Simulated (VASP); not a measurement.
# HfBe2 (P6/mmm) in VASP: a series of runs

Runs on HfBe2. Level: PBEsol. Tasks: single point.

All numbers are computed with VASP 6.6.1; they aren't measurements. Logs are shortened: lines on timing, memory, paths and dates and some standing lists are left out, and cuts for length are marked.

## 1. The cell of the first run

Symmetry: P6/mmm, No. 191, hexagonal system. Conventional cell: a = 3.702 Å, b = 3.702 Å, c = 3.105 Å, α = 90.00°, β = 90.00°, γ = 120.00°. Hf (site symmetry 6/mmm) has 12 Be at 2.64 Å and 2 Hf at 3.11 Å within 3.5 Å. Within 2.8 Å of Be (site symmetry -6m2) lie 3 Be at 2.14 Å and 6 Hf at 2.64 Å.

## 2. Single point, PBEsol

Contents of INCAR:

```
PREC     = Accurate       # precision mode
ENCUT    = 520            # plane-wave cutoff, eV
EDIFF    = 1E-7           # SCF threshold, eV
ISMEAR   = 1              # smearing method
SIGMA    = 0.05           # smearing width, eV
LREAL    = False          # projectors in reciprocal space
LASPH    = True           # aspherical terms in the spheres
NELM     = 60             # most SCF steps
ALGO     = Normal         # electronic algorithm
ISIF     = 2              # what is computed and relaxed
LWAVE    = False          # write WAVECAR
LCHARG   = False          # write CHGCAR
GGA      = PS             # functional
NBANDS   = 14             # bands
```

Contents of KPOINTS:

```
Automatic mesh
0
Gamma
  9 9 9
```

Contents of POSCAR:

```
HfBe2
1.0
    3.7023456979      0.0000000000      0.0000000000
   -1.8511728489      3.2063224759      0.0000000000
    0.0000000000      0.0000000000      3.1052487812
Hf Be
1 2
Direct
    0.0000000000      0.0000000000      0.0000000000
    0.3333333333      0.6666666667      0.5000000000
    0.6666666667      0.3333333333      0.5000000000
```

Potentials or basis: VASP PAW PBE potentials, release 64 (Hf_pv, Be).

Command:

```
> cat potpaw_PBE.64/Hf_pv/POTCAR potpaw_PBE.64/Be/POTCAR > POTCAR
> mpirun -np 1 vasp_std > vasp.out
```

OUTCAR:

```text
PREC = Accurate
   ENCUT = 520
   EDIFF = 1E-7
   ISMEAR = 1
   LREAL = False
   LASPH = True
   NELM = 60
   ISIF = 2
   GGA = PS

 ion  position               nearest neighbor table
   1  0.000  0.000  0.000-   2 2.64   2 2.64   3 2.64   3 2.64   2 2.64   3 2.64   2 2.64   3 2.64
                             3 2.64   3 2.64   2 2.64   2 2.64
   2  0.333  0.667  0.500-   3 2.14   3 2.14   3 2.14   1 2.64   1 2.64   1 2.64   1 2.64   1 2.64
                             1 2.64
   3  0.667  0.333  0.500-   2 2.14   2 2.14   2 2.14   1 2.64   1 2.64   1 2.64   1 2.64   1 2.64
                             1 2.64

  LATTYP: Found a hexagonal cell.
 ALAT       =     3.7023456979
 C/A-ratio  =     0.8387246990

  Lattice vectors:

 A1 = (   3.7023456979,   0.0000000000,   0.0000000000)
 A2 = (  -1.8511728489,   3.2063224759,   0.0000000000)
 A3 = (   0.0000000000,   0.0000000000,   3.1052487812)

Analysis of symmetry for initial positions (statically):
=====================================================================
 Subroutine PRICEL returns:
 Original cell was already a primitive cell.

 Routine SETGRP: Setting up the symmetry group for a
 hexagonal supercell.

 Subroutine GETGRP returns: Found 24 space group operations
 (whereof 24 operations were pure point group operations)
 out of a pool of 24 trial point group operations.

The static configuration has the point symmetry D_6h.

Analysis of symmetry for dynamics (positions and initial velocities):
=====================================================================
 Subroutine PRICEL returns:
 Original cell was already a primitive cell.

 Routine SETGRP: Setting up the symmetry group for a
 hexagonal supercell.

 Subroutine GETGRP returns: Found 24 space group operations
 (whereof 24 operations were pure point group operations)
 out of a pool of 24 trial point group operations.

The dynamic configuration has the point symmetry D_6h.

 Subroutine INISYM returns: Found 24 space group operations
 (whereof 24 operations are pure point group operations),
 and found     1 'primitive' translations

----------------------------------------------------------------------------------------

                                     Primitive cell

  volume of cell :      36.8621

  direct lattice vectors                    reciprocal lattice vectors
     3.702345698  0.000000000  0.000000000     0.270099035  0.155941894  0.000000000
    -1.851172849  3.206322476  0.000000000     0.000000000  0.311883788  0.000000000
     0.000000000  0.000000000  3.105248781     0.000000000  0.000000000  0.322035389

  length of vectors
     3.702345698  3.702343141  3.105248781     0.311883573  0.311883788  0.322035389

  position of ions in fractional coordinates (direct lattice)
     0.000000000  0.000000000  0.000000000
     0.333333333  0.666666667  0.500000000
     0.666666667  0.333333333  0.500000000

  ion indices of the primitive-cell ions
   primitive index   ion index
                 1           1
                 2           2
                 3           3

----------------------------------------------------------------------------------------

 KPOINTS: Automatic mesh

Automatic generation of k-mesh.
 Grid dimensions read from file:
 generate k-points for:    9    9    9

 Generating k-lattice:

  Cartesian coordinates                     Fractional coordinates (reciprocal lattice)
     0.030011004  0.017326877  0.000000000     0.111111111  0.000000000  0.000000000
     0.000000000  0.034653754  0.000000000     0.000000000  0.111111111  0.000000000
     0.000000000  0.000000000  0.035781710     0.000000000  0.000000000  0.111111111

  Length of vectors
     0.034653730  0.034653754  0.035781710

  Shift w.r.t. Gamma in fractional coordinates (k-lattice)
     0.000000000  0.000000000  0.000000000

 Subroutine IBZKPT returns following result:
 ===========================================

 Found     60 irreducible k-points:

 Following reciprocal coordinates:
            Coordinates               Weight
  0.000000  0.000000  0.000000      1.000000
  0.111111  0.000000  0.000000      6.000000
  0.222222  0.000000  0.000000      6.000000
  0.333333  0.000000  0.000000      6.000000
  0.444444  0.000000  0.000000      6.000000
  0.111111  0.111111  0.000000      6.000000
[... 16 lines left out ...]
  0.333333  0.222222  0.111111     24.000000
  0.333333  0.333333  0.111111      4.000000
 [... further k-points ...]
   k-points           NKPTS =     60   k-points in BZ     NKDIM =     60   number of bands    NBANDS=     14
   number of dos      NEDOS =    301   number of ions     NIONS =      3
   total plane-waves  NPLWV =  18816
   dimension x,y,z NGX =    28 NGY =   28 NGZ =   24
   dimension x,y,z NGXF=    56 NGYF=   56 NGZF=   48
   ions per type =               1   2
   NGX,Y,Z   is equivalent  to a cutoff of  12.57, 12.57, 12.85 a.u.
   NGXF,Y,Z  is equivalent  to a cutoff of  25.15, 25.15, 25.70 a.u.
 SYSTEM =  unknown system
   PREC   = accura    normal or accurate (medium, high low for compatibility)
   ISTART =      0    job   : 0-new  1-cont  2-samecut
   ICHARG =      2    charge: 1-file 2-atom 10-const
   ISPIN  =      1    spin polarized calculation?
   LNONCOLLINEAR =      F non collinear calculations
   LSORBIT =      F    spin-orbit coupling
   LASPH  =      T    aspherical Exc in radial PAW
   ENCUT  =  520.0 eV  38.22 Ry    6.18 a.u.   6.88  6.88  5.77*2*pi/ulx,y,z
   NELM   =     60;   NELMIN=  2; NELMDL= -5     # of ELM steps
   EDIFF  = 0.1E-06   stopping-criterion for ELM
   LREAL  =      F    real-space projection
   EDIFFG = 0.1E-05   stopping-criterion for IOM
   NSW    =      0    number of steps for IOM
   IBRION =     -1    ionic relax: 0-MD 1-quasi-New 2-CG
   NFREE  =      0    steps in history (QN), initial steepest desc. (CG)
   ISIF   =      2    stress and relaxation
   ISYM   =      2    0-nonsym 1-usesym 2-fastsym
   POTIM  = 0.5000    time-step for ionic-motion
   TEBEG  =    0.0;   TEEND  =   0.0 temperature during run
   PSTRESS=    0.0 pullay stress
   NELECT =      14.0000    total number of electrons
   NUPDOWN=      -1.0000    fix difference up-down
   EMIN   =  10.00;   EMAX   =-10.00  energy-range for DOS
   EFERMI =   0.00;   METHOD = LEGACY
   ISMEAR =     1;   SIGMA  =   0.05  broadening in eV -4-tet -1-fermi 0-gaus
   EFERMI_NEDOS =   21; number of points for ismear=-14 and -15
   IALGO  =     38    algorithm
   IMIX   =      4    mixing-type and parameters
     AMIX     =   0.40;   BMIX     =  1.00
     AMIX_MAG =   1.60;   BMIX_MAG =  1.00
  volume/ion in A,a.u.               =      12.29        82.92
  Fermi-wavevector in a.u.,A,eV,Ry     =   1.185561  2.240386 19.123742  1.405555
  Thomas-Fermi vector in A             =   2.321752
   LORBIT       =      0    0 simple, 1 ext, 2 COOP (PROOUT), +10 PAW based schemes
   GGA     = PS    functional components
   LHFCALC =     F    Hartree Fock is set to
   AEXX    =    0.0000 exact exchange contribution
   IVDW    =     0    specifies the selected vdW correction
   LEPSILON=     F    determine dielectric tensor
   LRPA    =     F    only Hartree local field effects (RPA)
 non-spin polarized calculation
 Methfessel and Paxton  Order N= 1 SIGMA  =   0.05
  energy-cutoff  :      520.00
  volume of cell :       36.86
 maximum number of plane-waves:      1005
 NGX is ok and might be reduce to    28
   NGX = 13   NGY = 13   NGZ = 11

 number of electron      14.0000002 magnetization

 Free energy of the ion-electron system (eV)
  ---------------------------------------------------
  ext. energy  EPLUGINS =         0.00000000
  ---------------------------------------------------
  free energy    TOTEN  =       -18.95329760 eV

  energy without entropy =      -18.95296365  energy(sigma->0) =      -18.95318629

 E-fermi :   4.7617     XC(G=0): -11.2167

 val. band max:        4.7586034701   @ k =   0.4444   0.1111   0.2222
 cond. band min:       4.7677387049   @ k =   0.1111   0.0000   0.4444
 fundamental gap:      0.0091352348
 Fermi energy:         4.7616770031

 k-point     1 :       0.0000    0.0000    0.0000
  band No.  band energies     occupation
      1     -24.8207      2.00000
      2     -24.8207      2.00000
      3     -24.5145      2.00000
      4      -3.4155      2.00000
      5       3.6883      2.00000
      6       3.6883      2.00000
      7       4.2828      2.00000
      8       8.8391      0.00000
      9       9.6983      0.00000
     10       9.6983      0.00000
     11      10.8360      0.00000
     12      10.8360      0.00000
     13      11.2781      0.00000
     14      13.7588      0.00000

 k-point     2 :       0.1111    0.0000    0.0000
  band No.  band energies     occupation
      1     -24.8388      2.00000
      2     -24.8253      2.00000
      3     -24.5125      2.00000
      4      -3.2164      2.00000
      5       3.3757      2.00000
      6       3.8215      2.00000
      7       4.2957      2.00000
      8       8.0674      0.00000
      9       9.6380      0.00000
     10      10.1771      0.00000
     11      10.3972      0.00000
     12      10.6853      0.00000
     13      11.8609      0.00000
     14      14.4136      0.00000

 k-point     3 :       0.2222    0.0000    0.0000
  band No.  band energies     occupation
      1     -24.8844      2.00000
      2     -24.8368      2.00000
      3     -24.5074      2.00000
      4      -2.6500      2.00000
      5       2.6427      2.00000
      6       4.1796      2.00000
      7       4.2699      2.00000
      8       7.2470      0.00000
      9       9.2267      0.00000
     10       9.4911      0.00000
     11       9.6635      0.00000
     12      11.9906      0.00000
     13      13.3639      0.00000
     14      15.2687      0.00000
[... 324 lines left out ...]
 k-point    23 :       0.3333    0.2222    0.1111
  band No.  band energies     occupation
      1     -24.9425      2.00000
      2     -24.8877      2.00000
      3     -24.5621      2.00000
      4      -0.1166      2.00000
      5       1.1599      2.00000
      6       2.1895      2.00000
      7       5.7999      0.00000
      8       6.3286      0.00000
      9       7.5839      0.00000
     10       8.8747      0.00000
     11       9.6176      0.00000
     12      13.8736      0.00000
     13      15.1852      0.00000
     14      16.1677      0.00000

 k-point    24 :       0.3333    0.3333    0.1111
  band No.  band energies     occupation
      1     -24.9207      2.00000
      2     -24.9206      2.00000
      3     -24.5610      2.00000
      4       0.8575      2.00000
      5       1.0873      2.00000
      6       1.0873      2.00000
      7       6.2649      0.00000
      8       6.2649      0.00000
      9       7.2400      0.00000
     10       9.1682      0.00000
     11       9.1682      0.00000
     12      15.3003      0.00000
     13      15.3003      0.00000
     14      15.4114      0.00000

 [... further k-points ...]
[... 5 lines left out ...]
  --------------------------------------------------------------------------------------
  -------------------------------------------------------------------------------------
  Total        1.5061843      1.5061815      1.3883565      0.0000000     -0.0000000      0.0000000
  in kB       65.4648431     65.4647226     60.3435739      0.0000000     -0.0000000      0.0000000
  external PRESSURE =      63.7577132 kB  Pullay stress =       0.0000000 kB

 VOLUME and BASIS-vectors are now :
 -----------------------------------------------------------------------------
  energy-cutoff  :      520.00
  volume of cell :       36.86
      direct lattice vectors                 reciprocal lattice vectors
     3.702345698  0.000000000  0.000000000     0.270099035  0.155941894  0.000000000
    -1.851172849  3.206322476  0.000000000     0.000000000  0.311883788  0.000000000
     0.000000000  0.000000000  3.105248781     0.000000000  0.000000000  0.322035389

 POSITION                                       TOTAL-FORCE (eV/Angst)
 -----------------------------------------------------------------------------------
      0.00000      0.00000      0.00000         0.000000      0.000000      0.000000
     -0.00000      2.13755      1.55262         0.000000      0.000000      0.000000
      1.85117      1.06877      1.55262        -0.000000     -0.000000     -0.000000
 -----------------------------------------------------------------------------------
    total drift:                               -0.000000      0.000000      0.000000

  FREE ENERGIE OF THE ION-ELECTRON SYSTEM (eV)
  ---------------------------------------------------
  free  energy   TOTEN  =       -18.9532976031 eV

  energy  without entropy=      -18.9529636534  energy(sigma->0) =      -18.95318629
```

Run time: 17 s. Hardware: 1 thread of Intel Xeon Platinum 8375C at 2.90GHz (Ice Lake), shared host; peak memory 0.17 GiB.

Results:

```yaml
Free_energy: -18.9533 eV
Pressure: 6.4 GPa
Band_gap_on_the_k_mesh: zero (band 7 reaches 7.00 eV, above the bottom of band 8 at 4.09 eV)
```

Stress tensor (GPa, compression positive):
```
6.55 0.00 0.00
0.00 6.55 0.00
0.00 0.00 6.03
```

Levels at points of the mesh, in eV from the Fermi level:
| k point | band 4 | band 5 | band 6 | band 7 | band 8 | band 9 | band 10 | band 11 |
| --- | --- | --- | --- | --- | --- | --- | --- | --- |
| (0.00, 0.00, 0.00) | -8.18 | -1.07 | -1.07 | -0.48 | 4.08 | 4.94 | 4.94 | 6.07 |

Caveat: the PAW data sets were made with another functional, which shifts forces and pressure a little; spin-orbit coupling is left out, which moves the levels of the heavy elements.

## 3. Single point, PBEsol

This run uses another cell than the first one, of 12.68 Å³/atom, 1.032 times its volume.

Contents of INCAR:

```
SYSTEM = HfBe2
PREC = Accurate
ENCUT = 520
EDIFF = 1E-6
ISMEAR = 1
SIGMA = 0.05
LREAL = .FALSE.
LASPH = .TRUE.
NELM = 100
ALGO = Normal
ISIF = 2
LWAVE = .FALSE.
LCHARG = .FALSE.
GGA = PS
NBANDS = 14
```

Contents of KPOINTS:

```
Automatic mesh
0
G
  9 9 9
  0 0 0
```

Contents of POSCAR:

```
HfBe2
1.0
    3.7413206220      0.0000000000      0.0000000000
   -1.8706603110      3.2400757192      0.0000000000
    0.0000000000      0.0000000000      3.1379380127
Hf Be
1 2
Direct
    0.0000000000      0.0000000000      0.0000000000
    0.3333333333      0.6666666667      0.5000000000
    0.6666666667      0.3333333333      0.5000000000
```

Potentials or basis: VASP PAW PBE potentials, release 64 (Hf_pv, Be).

Command:

```
> cat potpaw_PBE.64/Hf_pv/POTCAR potpaw_PBE.64/Be/POTCAR > POTCAR
> mpirun -np 1 vasp_std > vasp.out
```

Wall time 14 s (1 thread of Intel Xeon Platinum 8375C at 2.90GHz (Ice Lake), shared host); peak memory 0.17 GiB.

The run converged. Its results:

```yaml
Free_energy: -18.9827 eV
Pressure: 1.7 GPa
Band_gap_on_the_k_mesh: zero (band 7 reaches 6.75 eV, above the bottom of band 8 at 3.84 eV)
```

Stress tensor (GPa, compression positive):
```
1.96 0.00 0.00
0.00 1.96 0.00
0.00 0.00 1.23
```

Levels at points of the mesh, in eV from the Fermi level:
```csv
k point,band 3,band 4,band 5,band 6,band 7,band 8,band 9,band 10,band 11,band 12
"(0.00, 0.00, 0.00)",-29.43,-8.09,-1.04,-1.04,-0.45,3.96,4.75,4.75,5.89,5.89
```

Caveat: the PAW data sets were made with another functional, which shifts forces and pressure a little; spin-orbit coupling is left out, which moves the levels of the heavy elements.

[end of part 1 of 2]
